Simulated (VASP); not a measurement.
# Zr8CuO16 (a cell with a defect) in VASP: single point with PBE

Aim: the single point of Zr8CuO16 (a cell with a defect) with PBE.

Everything below comes from runs of VASP 6.6.1. Logs are shortened: lines on timing, memory, paths and dates and some standing lists are left out, and cuts for length are marked.

## 1. The cell of the first run

The cell holds a defect, 25 atoms: a = 7.242 Å, b = 7.242 Å, c = 7.357 Å, α = 119.48°, β = 119.48°, γ = 90.00°.

## 2. Single point, PBE, collinear spin

INCAR

```
ALGO     = Normal         # electronic algorithm
EDIFF    = 1E-6           # SCF threshold, eV
ENCUT    = 520            # plane-wave cutoff, eV
GGA      = PE             # functional
GGA_COMPAT= F            
ISIF     = 2              # what is computed and relaxed
ISMEAR   = 0              # smearing method
ISPIN    = 2              # spin polarisation
KPAR     = 2            
LASPH    = T              # aspherical terms in the spheres
LCHARG   = F              # write CHGCAR
LMAXMIX  = 4              # l up to which the mixer works
LORBIT   = 11             # projections on sites
LREAL    = F              # projectors in reciprocal space
LWAVE    = F              # write WAVECAR
MAGMOM   = 0 0 0 0 0 0 -0.11 0 0 0 0 0 0 0 0 0 0 0 0 0 0 0 0 0 0 # initial moments
NBANDS   = 124            # bands
NCORE    = 2            
NELM     = 200            # most SCF steps
PREC     = Accurate       # precision mode
SIGMA    = 0.02           # smearing width, eV
```

KPOINTS

```
k-points
0
Gamma
  2 2 2
```

POSCAR

```
Zr8CuO16
1.0
    0.0000000000     -7.2420009765      0.0000000000
    7.2420009765      0.0000000000      0.0000000000
   -3.6210004882      3.6210004882      5.2824377990
Zr O Cu
8 16 1
Direct
    0.5187882984      0.5123377331      0.0336002063
    0.9987596042      0.4978943031     -0.0119342626
    0.4987198478     -0.0078166760     -0.0169664090
    1.0102299411      0.0042618359      0.0122856156
    0.5379466650      0.5257229716      0.5218528083
   -0.0136403983      0.4805810208      0.4750331373
    0.5019928008     -0.0219434721      0.4818939847
    0.0183550601      0.0133717688      0.5173891495
    0.3822843926      0.6357853250      0.2905243864
    0.8805991096      0.6732624902      0.3242483992
    0.4020113893      0.1715319948      0.3218527250
    0.8467504225      0.1293500773      0.2823510767
    0.6557999135      0.4558698106      0.8269589092
    0.1585440672      0.4035706843      0.8010068762
    0.6605323483      0.8995596566      0.7860664258
    0.1577142066      0.9542860406      0.8265713987
    0.8760101600      0.6159892064      0.7166412827
    0.3323142816      0.6314092427      0.6656385051
    0.8311459509      0.1222110838      0.6716336538
    0.3741432474      0.1066322368      0.7135485818
    0.0317835713      0.3372501139      0.1592111506
    0.5993386409      0.3580290905      0.2163987620
    0.0960642567      0.8495390239      0.2069338138
    0.5365879732      0.8345607306      0.1660167206
    0.2864512247      0.2832366436      0.5351167600
```

Potentials or basis: VASP PAW PBE potentials, release 64 (Zr_sv, O, Cu).

On the command line:

```console
> cat potpaw_PBE.64/Zr_sv/POTCAR potpaw_PBE.64/O/POTCAR potpaw_PBE.64/Cu/POTCAR > POTCAR
> mpirun -np 4 vasp_std > vasp.out
```

OUTCAR:

```text
EDIFF = 1E-6
   ENCUT = 520
   GGA = PE
   ISIF = 2
   ISMEAR = 0
   ISPIN = 2
   LASPH = T
   LORBIT = 11
   LREAL = F
   NELM = 200
   PREC = Accurate

 ion  position               nearest neighbor table
   1  0.519  0.512  0.034-  24 2.01  22 2.03  13 2.08  14 2.15  10 2.20   9 2.35  20 2.46  25 2.64
                            18 2.93   7 3.42   6 3.46   5 3.48   3 3.59   2 3.61   2 3.65   3 3.67
   2  0.999  0.498  0.988-  21 2.04  14 2.08  13 2.10  23 2.10  19 2.30   9 2.32  17 2.33  10 2.73
                             5 3.52   4 3.58   8 3.58   1 3.61   7 3.62   1 3.65   4 3.66   6 3.67
   3  0.499  0.992  0.983-  24 2.08  16 2.10  12 2.14  15 2.15  22 2.19  18 2.23  20 2.30  11 2.63
                             8 3.56   5 3.56   6 3.59   1 3.59   4 3.60   4 3.65   7 3.65   1 3.67
   4  0.010  0.004  0.012-  16 2.02  21 2.07  15 2.09  23 2.10  17 2.34  11 2.37  12 2.59  19 2.76
                            25 2.77   5 3.50   6 3.54   2 3.58   3 3.60   7 3.63   3 3.65   8 3.66
   5  0.538  0.526  0.522-  17 2.02   9 2.06  11 2.14  18 2.16  15 2.24  22 2.24  13 2.29  25 2.60
                             7 3.43   6 3.43   1 3.48   4 3.50   2 3.52   3 3.56   3 3.81   7 3.83
   6  0.986  0.481  0.475-  17 2.11  10 2.11  18 2.11  12 2.13  21 2.23  22 2.31  14 2.45  25 2.58
                            16 2.85   5 3.43   1 3.46   4 3.54   8 3.54   3 3.59   2 3.67   2 3.69
   7  0.502  0.978  0.482-  19 2.00   9 2.06  20 2.15  11 2.16  24 2.18  15 2.32  23 2.43  25 2.69
                            13 2.87   1 3.42   5 3.43   8 3.62   2 3.62   4 3.63   8 3.64   3 3.65
   8  0.018  0.013  0.517-  10 2.06  19 2.09  12 2.13  20 2.13  16 2.25  14 2.34  23 2.35  25 2.67
                            24 2.89   6 3.54   3 3.56   2 3.58   7 3.62   7 3.64   4 3.66   1 3.68
   9  0.382  0.636  0.291-   7 2.06   5 2.06   2 2.32   1 2.35
  10  0.881  0.673  0.324-   8 2.06   6 2.11   1 2.20   2 2.73
  11  0.402  0.172  0.322-  25 1.96   5 2.14   7 2.16   4 2.37   3 2.63
  12  0.847  0.129  0.282-   6 2.13   8 2.13   3 2.14   4 2.59
  13  0.656  0.456  0.827-   1 2.08   2 2.10  25 2.24   5 2.29   7 2.87
  14  0.159  0.404  0.801-   2 2.08   1 2.15   8 2.34  25 2.36   6 2.45
  15  0.661  0.900  0.786-   4 2.09   3 2.15   5 2.24   7 2.32
  16  0.158  0.954  0.827-   4 2.02   3 2.10   8 2.25   6 2.85
  17  0.876  0.616  0.717-   5 2.02   6 2.11   2 2.33   4 2.34
  18  0.332  0.631  0.666-   6 2.11   5 2.16  25 2.17   3 2.23   1 2.93
  19  0.831  0.122  0.672-   7 2.00   8 2.09   2 2.30   4 2.76
  20  0.374  0.107  0.714-   8 2.13  25 2.14   7 2.15   3 2.30   1 2.46
  21  0.032  0.337  0.159-   2 2.04   4 2.07   6 2.23
  22  0.599  0.358  0.216-   1 2.03   3 2.19   5 2.24   6 2.31
  23  0.096  0.850  0.207-   4 2.10   2 2.10   8 2.35   7 2.43
  24  0.537  0.835  0.166-   1 2.01   3 2.08   7 2.18   8 2.89
  25  0.286  0.283  0.535-  11 1.96  20 2.14  18 2.17  13 2.24  14 2.36   6 2.58   5 2.60   1 2.64
                             8 2.67   7 2.69   4 2.77

  LATTYP: Found a body centered tetragonal cell.
 ALAT       =     7.2420009765
 C/A-ratio  =     1.4588337715

  Lattice vectors:

 A1 = (  -3.6210004883,  -3.6210004882,  -5.2824377990)
 A2 = (   3.6210004882,   3.6210004883,  -5.2824377990)
 A3 = (   3.6210004883,  -3.6210004883,   5.2824377990)

Analysis of symmetry for initial positions (statically):
=====================================================================
 Subroutine PRICEL returns:
 Original cell was already a primitive cell.

 Routine SETGRP: Setting up the symmetry group for a
 body centered tetragonal supercell.

 Subroutine GETGRP returns: Found  1 space group operations
 (whereof  1 operations were pure point group operations)
 out of a pool of 16 trial point group operations.

The static configuration has the point symmetry C_1 .

Analysis of symmetry for dynamics (positions and initial velocities):
=====================================================================
 Subroutine PRICEL returns:
 Original cell was already a primitive cell.

 Routine SETGRP: Setting up the symmetry group for a
 body centered tetragonal supercell.

 Subroutine GETGRP returns: Found  1 space group operations
 (whereof  1 operations were pure point group operations)
 out of a pool of 16 trial point group operations.

The dynamic configuration has the point symmetry C_1 .

Analysis of structural, dynamic, and magnetic symmetry:
=====================================================================
 Subroutine PRICEL returns:
 Original cell was already a primitive cell.

 Routine SETGRP: Setting up the symmetry group for a
 body centered tetragonal supercell.

 Subroutine GETGRP returns: Found  1 space group operations
 (whereof  1 operations were pure point group operations)
 out of a pool of 16 trial point group operations.

The overall configuration has the point symmetry C_1 .

 Subroutine INISYM returns: Found  1 space group operations
 (whereof  1 operations are pure point group operations),
 and found     1 'primitive' translations

[... 116 lines left out ...]
   ICHARG =      2    charge: 1-file 2-atom 10-const
   ISPIN  =      2    spin polarized calculation?
   LNONCOLLINEAR =      F non collinear calculations
   LSORBIT =      F    spin-orbit coupling
   LASPH  =      T    aspherical Exc in radial PAW
   ENCUT  =  520.0 eV  38.22 Ry    6.18 a.u.  13.47 13.47 13.68*2*pi/ulx,y,z
   NELM   =    200;   NELMIN=  2; NELMDL= -5     # of ELM steps
   EDIFF  = 0.1E-05   stopping-criterion for ELM
   LREAL  =      F    real-space projection
   EDIFFG = 0.1E-04   stopping-criterion for IOM
   NSW    =      0    number of steps for IOM
   IBRION =     -1    ionic relax: 0-MD 1-quasi-New 2-CG
   NFREE  =      0    steps in history (QN), initial steepest desc. (CG)
   ISIF   =      2    stress and relaxation
   ISYM   =      2    0-nonsym 1-usesym 2-fastsym
   POTIM  = 0.5000    time-step for ionic-motion
   TEBEG  =    0.0;   TEEND  =   0.0 temperature during run
   PSTRESS=    0.0 pullay stress
   NELECT =     203.0000    total number of electrons
   NUPDOWN=      -1.0000    fix difference up-down
   EMIN   =  10.00;   EMAX   =-10.00  energy-range for DOS
   EFERMI =   0.00;   METHOD = LEGACY
   ISMEAR =     0;   SIGMA  =   0.02  broadening in eV -4-tet -1-fermi 0-gaus
   EFERMI_NEDOS =   21; number of points for ismear=-14 and -15
   IALGO  =     38    algorithm
   IMIX   =      4    mixing-type and parameters
     AMIX     =   0.40;   BMIX     =  1.00
     AMIX_MAG =   1.60;   BMIX_MAG =  1.00
  volume/ion in A,a.u.               =      11.08        74.78
  Fermi-wavevector in a.u.,A,eV,Ry     =   1.475898  2.789043 29.637227  2.178275
  Thomas-Fermi vector in A             =   2.590491
   LORBIT       =     11    0 simple, 1 ext, 2 COOP (PROOUT), +10 PAW based schemes
   GGA     = PE    functional components
   LHFCALC =     F    Hartree Fock is set to
   AEXX    =    0.0000 exact exchange contribution
   IVDW    =     0    specifies the selected vdW correction
   LEPSILON=     F    determine dielectric tensor
   LRPA    =     F    only Hartree local field effects (RPA)
 spin polarized calculation
 Gauss-broadening in eV      SIGMA  =   0.02
  energy-cutoff  :      520.00
  volume of cell :      277.05
 maximum number of plane-waves:      7479
 NGX is ok and might be reduce to    54
   NGX = 27   NGY = 27   NGZ = 27

 number of electron     202.9999989 magnetization       0.0021636

 number of electron     202.9999989 magnetization      -0.0017328

 Free energy of the ion-electron system (eV)
  ---------------------------------------------------
  ext. energy  EPLUGINS =         0.00000000
  ---------------------------------------------------
  free energy    TOTEN  =      -227.93141033 eV

  energy without entropy =     -227.92961753  energy(sigma->0) =     -227.93051393

 E-fermi :   9.9552     XC(G=0): -11.7872

 val. band max:        9.9414960647   @ k =   0.5000   0.5000   0.0000
 cond. band min:       9.9686968500   @ k =   0.0000   0.0000   0.5000
 fundamental gap:      0.0272007853
 Fermi energy:         9.9552359768

 spin component 1

 k-point     1 :       0.0000    0.0000    0.0000
  band No.  band energies     occupation
      1     -40.8985      1.00000
      2     -40.8751      1.00000
      3     -40.8436      1.00000
      4     -40.7986      1.00000
      5     -40.7416      1.00000
      6     -40.6939      1.00000
[... 917 lines left out ...]
    112      11.8392      0.00000
    113      11.9016      0.00000
 Fermi energy:         9.9552359768

 spin component 2

 k-point     1 :       0.0000    0.0000    0.0000
  band No.  band energies     occupation
      1     -40.8985      1.00000
      2     -40.8751      1.00000
      3     -40.8436      1.00000
      4     -40.7986      1.00000
      5     -40.7417      1.00000
      6     -40.6940      1.00000
[... 917 lines left out ...]
    112      11.8391      0.00000
    113      11.9014      0.00000
 [bands above 113 left out]

------------------------ aborting loop because EDIFF is reached ----------------------------------------

  FORCE on cell =-STRESS in cart. coord.  units (eV):
  Direction    XX          YY          ZZ          XY          YZ          ZX
  --------------------------------------------------------------------------------------
  -------------------------------------------------------------------------------------
  Total       17.1777450     18.0626481     15.8316934      0.2649643     -1.4488694     -0.6792826
  in kB       99.3402351    104.4576987     91.5559138      1.5323093     -8.3789245     -3.9283444
  external PRESSURE =      98.4512826 kB  Pullay stress =       0.0000000 kB

 VOLUME and BASIS-vectors are now :
 -----------------------------------------------------------------------------
  energy-cutoff  :      520.00
  volume of cell :      277.05
      direct lattice vectors                 reciprocal lattice vectors
     0.000000000 -7.242000976  0.000000000     0.000000000 -0.138083384  0.094653268
     7.242000976  0.000000000  0.000000000     0.138083384  0.000000000  0.094653268
    -3.621000488  3.621000488  5.282437799     0.000000000  0.000000000  0.189306536

 POSITION                                       TOTAL-FORCE (eV/Angst)
 -----------------------------------------------------------------------------------
      3.58868     -3.63540      0.17749        -0.081119      0.024619      0.021475
      0.02796     -3.65523      5.21940        -0.051227     -0.124003     -0.071922
      3.62583     -0.05216      5.19281        -0.042250     -0.060141     -0.048721
     -0.01362     -0.02960      0.06490        -0.011689      0.020868      0.008391
      1.91766     -2.00618      2.75666        -0.052313     -0.073402      0.021695
      1.76027     -5.42312      2.50933        -0.031926      0.001197     -0.039124
[... 17 lines left out ...]
      5.44274     -3.28482      0.87697        -0.073480      0.117053     -0.052273
      0.11354     -0.13682      2.82672        -0.017110      0.065277      0.092290
 -----------------------------------------------------------------------------------
    total drift:                               -0.000149      0.000347      0.000544

  FREE ENERGIE OF THE ION-ELECTRON SYSTEM (eV)
  ---------------------------------------------------
  free  energy   TOTEN  =      -227.9314103339 eV

  energy  without entropy=     -227.9296175314  energy(sigma->0) =     -227.93051393

 total charge

# of ion       s       p       d       tot
------------------------------------------
    1        2.189   6.059   1.481   9.729
    2        2.176   6.048   1.399   9.624
    3        2.175   6.051   1.374   9.599
    4        2.180   6.045   1.456   9.681
    5        2.185   6.059   1.454   9.698
    6        2.171   6.044   1.455   9.670
[... 17 lines left out ...]
   24        1.569   3.548   0.000   5.117
   25        0.445   0.403   9.336  10.184
--------------------------------------------------
tot         42.940 105.245  20.830 169.015

 magnetization (x)

# of ion       s       p       d       tot
------------------------------------------
    1       -0.000  -0.000  -0.000  -0.000
    2       -0.000  -0.000  -0.000  -0.000
    3       -0.000  -0.000  -0.000  -0.000
    4       -0.000  -0.000  -0.000  -0.000
    5       -0.000  -0.000  -0.000  -0.000
    6        0.000  -0.000  -0.000  -0.000
[... 17 lines left out ...]
   24       -0.000  -0.000   0.000  -0.000
   25       -0.000  -0.000  -0.000  -0.000
--------------------------------------------------
tot         -0.000  -0.001  -0.001  -0.002
```

It took 6.1 min on 4 MPI ranks of Intel Xeon Platinum 8259CL at 2.50GHz (Skylake/Cascade Lake), shared host; peak memory 0.47 GiB.

Results:

```yaml
Free_energy: -227.9314 eV
Pressure: 9.8 GPa
Largest_force: 0.204 eV/Å
Net_moment: 0.00 μB per cell
Valence_electrons_inside_the_program's_atomic_spheres: Zr 9.73, 9.62, 9.60, 9.68, 9.70, 9.67, 9.65 (each value once); O 5.12, 5.09, 5.07, 5.08, 5.10, 5.11 (each value once); Cu 10.18
```

Forces in eV/Å, atoms in the order of the input:
```
Zr  -0.081  0.025  0.021
Zr  -0.051 -0.124 -0.072
Zr  -0.042 -0.060 -0.049
Zr  -0.012  0.021  0.008
Zr  -0.052 -0.073  0.022
Zr  -0.032  0.001 -0.039
Zr  -0.014 -0.027 -0.043
Zr  -0.078  0.076  0.033
O   -0.058  0.003 -0.042
O   -0.010  0.023  0.049
O   -0.013  0.015  0.019
O   -0.057 -0.022  0.055
O    0.126  0.023  0.028
O    0.114 -0.154 -0.069
O    0.023 -0.054 -0.043
O    0.126 -0.019 -0.001
O    0.023 -0.043  0.073
O    0.058  0.040 -0.103
O    0.073  0.033 -0.067
O    0.128 -0.041  0.043
O    0.025  0.150 -0.031
O   -0.044  0.027  0.076
O   -0.061  0.000  0.090
O   -0.073  0.117 -0.052
Cu  -0.017  0.065  0.092
```

Levels at points of the mesh, in eV from the Fermi level:
Spin up:
| k point | band 98 | band 99 | band 100 | band 101 | band 102 | band 103 | band 104 | band 105 |
| --- | --- | --- | --- | --- | --- | --- | --- | --- |
| (0.00, 0.00, 0.00) | -3.48 | -3.15 | -2.92 | -2.49 | -0.07 | 0.54 | 0.81 | 0.88 |
| (0.50, 0.00, 0.00) | -3.57 | -3.20 | -3.00 | -2.51 | 0.19 | 0.81 | 1.00 | 1.04 |
| (0.00, 0.50, 0.50) | -3.64 | -3.22 | -2.95 | -2.52 | -0.07 | 0.72 | 0.96 | 1.23 |
| (0.50, 0.00, 0.50) | -3.54 | -3.21 | -2.94 | -2.58 | 0.12 | 0.92 | 1.03 | 1.06 |
| (0.00, 0.50, 0.00) | -3.59 | -3.21 | -2.96 | -2.53 | -0.04 | 0.71 | 1.01 | 1.17 |
| (0.50, 0.50, 0.00) | -3.47 | -3.22 | -2.88 | -2.51 | -0.01 | 0.75 | 1.06 | 1.11 |
| (0.50, 0.50, 0.50) | -3.43 | -3.25 | -2.92 | -2.49 | 0.13 | 0.80 | 1.11 | 1.16 |
| (0.00, 0.00, 0.50) | -3.49 | -3.13 | -2.93 | -2.50 | 0.01 | 0.78 | 0.93 | 1.02 |
Spin down:
```tsv
k point	band 97	band 98	band 99	band 100	band 101	band 102	band 103	band 104	band 105	band 106
(0.00, 0.00, 0.00)	-3.56	-3.48	-3.15	-2.92	-2.49	-0.07	0.54	0.81	0.88	1.00
(0.50, 0.00, 0.00)	-3.72	-3.57	-3.20	-3.00	-2.51	0.19	0.81	1.00	1.04	1.23
(0.00, 0.50, 0.50)	-3.74	-3.64	-3.22	-2.95	-2.52	-0.07	0.72	0.96	1.23	1.33
(0.50, 0.00, 0.50)	-3.66	-3.54	-3.21	-2.94	-2.58	0.12	0.92	1.03	1.06	1.17
(0.00, 0.50, 0.00)	-3.69	-3.59	-3.21	-2.96	-2.53	-0.04	0.71	1.01	1.17	1.34
(0.50, 0.50, 0.00)	-3.58	-3.47	-3.22	-2.88	-2.51	-0.01	0.75	1.06	1.11	1.29
(0.50, 0.50, 0.50)	-3.57	-3.43	-3.25	-2.92	-2.49	0.12	0.80	1.11	1.16	1.29
(0.00, 0.00, 0.50)	-3.62	-3.49	-3.13	-2.93	-2.50	0.01	0.78	0.93	1.02	1.16
```

Caveat: the k points lie up to 0.53 Å⁻¹ apart; semilocal functionals often make such compounds metallic where correlation or magnetic order opens a gap, which also shifts bond lengths.
